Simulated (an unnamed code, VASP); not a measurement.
# InSe in two plane-wave programs, part 2 of 2

Wanted: the spread between two codes on one cell, functional and k mesh. Of the first pair: The structure shown is the start of the unnamed-code relaxation below; VASP solves that cell, so the two are compared at the walk's first step.

VASP 6.6.1 and the unnamed code.

So far: Starting point; the unnamed code: relaxation, LDA; VASP: single point, LDA, start cell, pair 1.

## (3) VASP: single point, LDA, start cell, pair 1 (continued)

Level of this step: LDA; plane waves and PAW (Se, In_d) (VASP).

Numbers of over 12 decimals in the logs are rounded to 6 here.

OUTCAR, selected parts (step 3):

```text
ion  position               nearest neighbor table
   1  0.391  0.391  0.391-   3 2.66   3 2.66   3 2.66
   2  0.164  0.164  0.164-   4 2.66   4 2.66   4 2.66
   3  0.002  0.002  0.002-   1 2.66   1 2.66   1 2.66   4 2.76
   4  0.887  0.887  0.887-   2 2.66   2 2.66   2 2.66   3 2.76

  LATTYP: Found a trigonal (rhomboedric) cell.
 ALAT       =     8.3334808885
 COS(alpha) =     0.8858018103

 Subroutine GETGRP returns: Found  6 space group operations
 (whereof  6 operations were pure point group operations)

The static configuration has the point symmetry C_3v.

 Found    189 irreducible k-points:

   k-points           NKPTS =    189   k-points in BZ     NKDIM =    189   number of bands    NBANDS=     25

   dimension x,y,z NGX =    54 NGY =   54 NGZ =   54
   dimension x,y,z NGXF=   108 NGYF=  108 NGZF=  108

   ENCUT  =  400.0 eV  29.40 Ry    5.42 a.u.  13.59 13.59 13.59*2*pi/ulx,y,z

   NELECT =      38.0000    total number of electrons

 k-points in reciprocal lattice and weights: Automatic mesh
   0.00000000  0.00000000  0.00000000       0.001
   0.08333333  0.00000000 -0.00000000       0.003
   0.16666667  0.00000000 -0.00000000       0.003
   0.25000000  0.00000000 -0.00000000       0.003
   0.33333333 -0.00000000  0.00000000       0.003
   0.41666667 -0.00000000  0.00000000       0.003
   0.50000000  0.00000000 -0.00000000       0.002
   0.08333333  0.08333333 -0.00000000       0.003
   0.16666667  0.08333333 -0.00000000       0.007
[...]
-0.41666667  0.50000000  0.41666667       0.003
   0.50000000  0.50000000  0.50000000       0.001

 average (electrostatic) potential at core
       1 -59.7689       2 -59.7754       3 -96.1178       4 -96.1150

 E-fermi :   4.6847

 k-point     1 :       0.0000    0.0000    0.0000
  band No.  band energies     occupation
    ...
     15       2.6727      2.00000
     16       3.1650      2.00000
     17       3.1650      2.00000
     18       3.5327      2.00000
     19       3.5327      2.00000
     20       6.5743      0.00000
     21       6.7860      0.00000
     22       8.8892      0.00000
     23       8.8892      0.00000
     24       9.1630      0.00000
    ...

 k-point     2 :       0.0833    0.0000   -0.0000
  band No.  band energies     occupation
    ...
     15       2.4685      2.00000
     16       3.0612      2.00000
     17       3.0632      2.00000
     18       3.4149      2.00000
     19       3.4701      2.00000
     20       6.7337      0.00000
     21       7.0562      0.00000
     22       8.4500      0.00000
     23       8.9375      0.00000
     24       9.2463      0.00000
    ...

 k-point     3 :       0.1667    0.0000   -0.0000
  band No.  band energies     occupation
    ...
     15       1.7497      2.00000
     16       2.8146      2.00000
     17       2.8635      2.00000
     18       3.2891      2.00000
     19       3.4788      2.00000
     20       6.6781      0.00000
     21       7.2351      0.00000
     22       8.2147      0.00000
     23       8.9214      0.00000
     24       9.0567      0.00000
    ...

  Total       -0.9077756     -0.9077754     -1.1582297      0.0000000      0.0000000      0.0000000
  in kB      -13.2185867    -13.2185836    -16.8655780      0.0000000      0.0000000      0.0000000
  external PRESSURE =     -14.4342494 kB  Pullay stress =       0.0000000 kB

  energy-cutoff  :      400.00
  volume of cell :      110.03
      direct lattice vectors                 reciprocal lattice vectors
     1.991320000  1.149689000  8.009979000     0.251089729  0.144966740  0.041614757
    -1.991320000  1.149689000  8.009979000    -0.251089729  0.144966740  0.041614757
     0.000000000 -2.299378000  8.009979000     0.000000000 -0.289933481  0.041614757

 POSITION                                       TOTAL-FORCE (eV/Angst)
 -----------------------------------------------------------------------------------
      0.00000      0.00000      9.39811         0.000000      0.000000     -0.611115
      0.00000      0.00000      3.95086         0.000000      0.000000      0.597557
      0.00000      0.00000      0.04237         0.000000      0.000000      0.342009
      0.00000      0.00000     21.30788         0.000000     -0.000000     -0.328450
 -----------------------------------------------------------------------------------
    total drift:                                0.000000     -0.000005      0.000148

  FREE ENERGIE OF THE ION-ELECTRON SYSTEM (eV)
  ---------------------------------------------------
  free  energy   TOTEN  =       -16.6030718254 eV

  energy  without entropy=      -16.6030718254  energy(sigma->0) =      -16.60307183

 total charge
# of ion       s       p       d       tot
------------------------------------------
    1        1.486   2.306   0.025   3.817
    2        1.485   2.309   0.026   3.820
    3        0.878   0.670   9.878  11.427
    4        0.877   0.676   9.878  11.432
--------------------------------------------------
tot          4.727   5.961  19.808  30.496

[... 3 further parts left out ...]
```

The run ends at a pressure of -1.44 GPa, with forces up to 0.61 eV/Å.

## (4) Comparison

Known differences besides the potentials themselves: the data sets hold 58 valence electrons in the unnamed code (on its PAW soft_1 files) and 38 in VASP; the cutoff is 420 eV in the unnamed code and 400 eV in VASP; VASP's log shows a relativistic correction to its local exchange, the unnamed code's none. Total energies have different zeros and are not compared.

Forces (eV/Å; atoms numbered as in POSCAR):

```
atom       unnamed x, y, z          VASP x, y, z
 Se1  0.000, 0.000, -0.629  0.000, 0.000, -0.611
 Se2   0.000, 0.000, 0.615   0.000, 0.000, 0.598
 In3   0.000, 0.000, 0.352   0.000, 0.000, 0.342
 In4  0.000, 0.000, -0.338  0.000, 0.000, -0.328
```

The forces differ by 8.2 meV/Å r.m.s., which is 2.9 % of the r.m.s. force of 0.282 eV/Å (both taken over all components).

## (5) the unnamed code: relaxation, LDA

This run makes the geometry at which the two programs are then compared.

The structure compared here is the end of the unnamed-code relaxation.

This is the run of step 2 again, met here at its other cell.

## (6) VASP: single point, LDA, cell relaxed in part, pair 2

The same cell, functional (in two slightly different forms), mesh and smearing now go to VASP, with its own data sets.

INCAR

```
SYSTEM = InSe
PREC = Accurate
ENCUT = 500
EDIFF = 1E-06
NELM = 120
ISMEAR = 0
SIGMA = 0.01
LREAL = .FALSE.
ALGO = Normal
GGA = PW92
NBANDS = 25
LORBIT = 11
LWAVE = .FALSE.
LCHARG = .FALSE.
ISIF = 2
LASPH = .TRUE.
GGA_COMPAT = .FALSE.
EFERMI = MIDGAP
KPAR = 2
```

POSCAR

```
InSe
1.0
    1.9825016756      1.1445978760      8.0813968525
   -1.9825016756      1.1445978760      8.0813968525
    0.0000000000     -2.2891957521      8.0813968525
Se In
2 2
Direct
    0.3864893661      0.3864893661      0.3864893661
    0.1688896062      0.1688896062      0.1688896062
    0.0007643644      0.0007643644      0.0007643644
    0.8878566634      0.8878566634      0.8878566634
```

KPOINTS

```
Automatic mesh
0
Gamma
12 12 12
0 0 0
```

PAW data sets: Se and In_d (LDA family, release 64).

Launch:

```bash
$ mpirun -np 2 vasp_std
```

The program printed:

```text
[banner, memory and clock lines left out]
running    2 mpi-ranks, on    1 nodes
[...]
[... a notice as in an earlier step ...]

 LDA part: xc-table for (Slater(with rela. corr.)+PW92), standard interpolation
 POSCAR, INCAR and KPOINTS ok, starting setup
[...]
entering main loop
       N       E                     dE             d eps       ncg     rms          rms(c)
DAV:   1     0.330367974737E+03    0.33037E+03   -0.17216E+04  9458   0.166E+03
DAV:   2     0.206632705200E+02   -0.30970E+03   -0.30321E+03  9654   0.400E+02
DAV:   3    -0.155993978285E+02   -0.36263E+02   -0.35682E+02 12259   0.150E+02
DAV:   4    -0.170900960244E+02   -0.14907E+01   -0.14875E+01 10847   0.321E+01
[...]
DAV:  11    -0.166580691018E+02   -0.11598E-04   -0.59744E-05 12574   0.829E-02    0.179E-02
DAV:  12    -0.166580656922E+02    0.34096E-05   -0.10442E-05 13679   0.356E-02    0.129E-02
DAV:  13    -0.166580659961E+02   -0.30389E-06   -0.16272E-06  7194   0.855E-03
   1 F= -.16658066E+02 E0= -.16658066E+02  d E =-.467439E-56
```

From OUTCAR (step 6):

```text
  Total        0.3052465      0.3052465      0.3252961      0.0000000     -0.0000000      0.0000000
  in kB        4.4448502      4.4448502      4.7368019      0.0000000     -0.0000000      0.0000000
  external PRESSURE =       4.5421675 kB  Pullay stress =       0.0000000 kB

 POSITION                                       TOTAL-FORCE (eV/Angst)
 -----------------------------------------------------------------------------------
      0.00000     -0.00000      9.37012         0.000000     -0.000000      0.022925
      0.00000     -0.00000      4.09459         0.000000      0.000000     -0.022712
      0.00000     -0.00000      0.01853         0.000000      0.000000     -0.012213
      0.00000     -0.00000     21.52537         0.000000     -0.000000      0.012000
 -----------------------------------------------------------------------------------
    total drift:                                0.000000     -0.000000     -0.000017

  FREE ENERGIE OF THE ION-ELECTRON SYSTEM (eV)
  ---------------------------------------------------
  free  energy   TOTEN  =       -16.6580659961 eV

  energy  without entropy=      -16.6580659961  energy(sigma->0) =      -16.65806600

[... 1 part as in an earlier step ...]

[... 2 further parts left out ...]
[key lines of the parts left out:]
E-fermi :   4.7724
```

The run ends at a pressure of 0.45 GPa, with forces up to 0.023 eV/Å.

## (7) Comparison

What differs besides the data sets and the points named for the pairs above, as far as they apply: the data sets hold 58 valence electrons in the unnamed code (on its PAW soft_1 files) and 38 in VASP; the cutoff is 420 eV in the unnamed code and 500 eV in VASP; the unnamed code's pressure holds a Pulay correction, VASP's none. Total energies have different zeros and are not compared.

Both answers:

```
              quantity  unnamed  VASP  difference
        pressure (GPa)    0.30   0.45       -0.15
gap on the k mesh (eV)   0.207  0.217      -0.010
```

The largest component of a force difference here is 23 meV/Å. A gap on the mesh is an upper bound, since the band edges may lie between its points.

## (8) Outcome

* r.m.s. force difference (single point, LDA, start cell, pair 1): 2.9 % of the r.m.s. force
* difference in gap on the k mesh (single point, LDA, cell relaxed in part, pair 2): -0.0099 eV
* r.m.s. force difference (single point, LDA, cell relaxed in part, pair 2): 11 meV/Å

What this shows: The r.m.s. force difference is 2.9 % of the r.m.s. force (single point, LDA, start cell, pair 1), at about the 3 % picked in this series as the mark of a large difference. The data sets hold unlike numbers of valence electrons (58 in the unnamed code and 38 in VASP), so part of the differences may come from the potentials. Such differences can come from data sets, numerical settings and the points named under the comparisons, not from the functional's error against experiment.

[Lines on the potential files, build, host, timing and source positions are cut from VASP's logs without a mark.]

[Logs are printed without paths, hosts, clocks, repeated set-up lines and the standing remarks that a program may print on its own settings, such as how far it seeks lower states.]

[Hosts, paths, dates, database ids (printed as entryN), source tags and the programs' standing remarks are cut or masked in the printed files.]

[VASP runs that did not converge can be left out without a line of their own.]
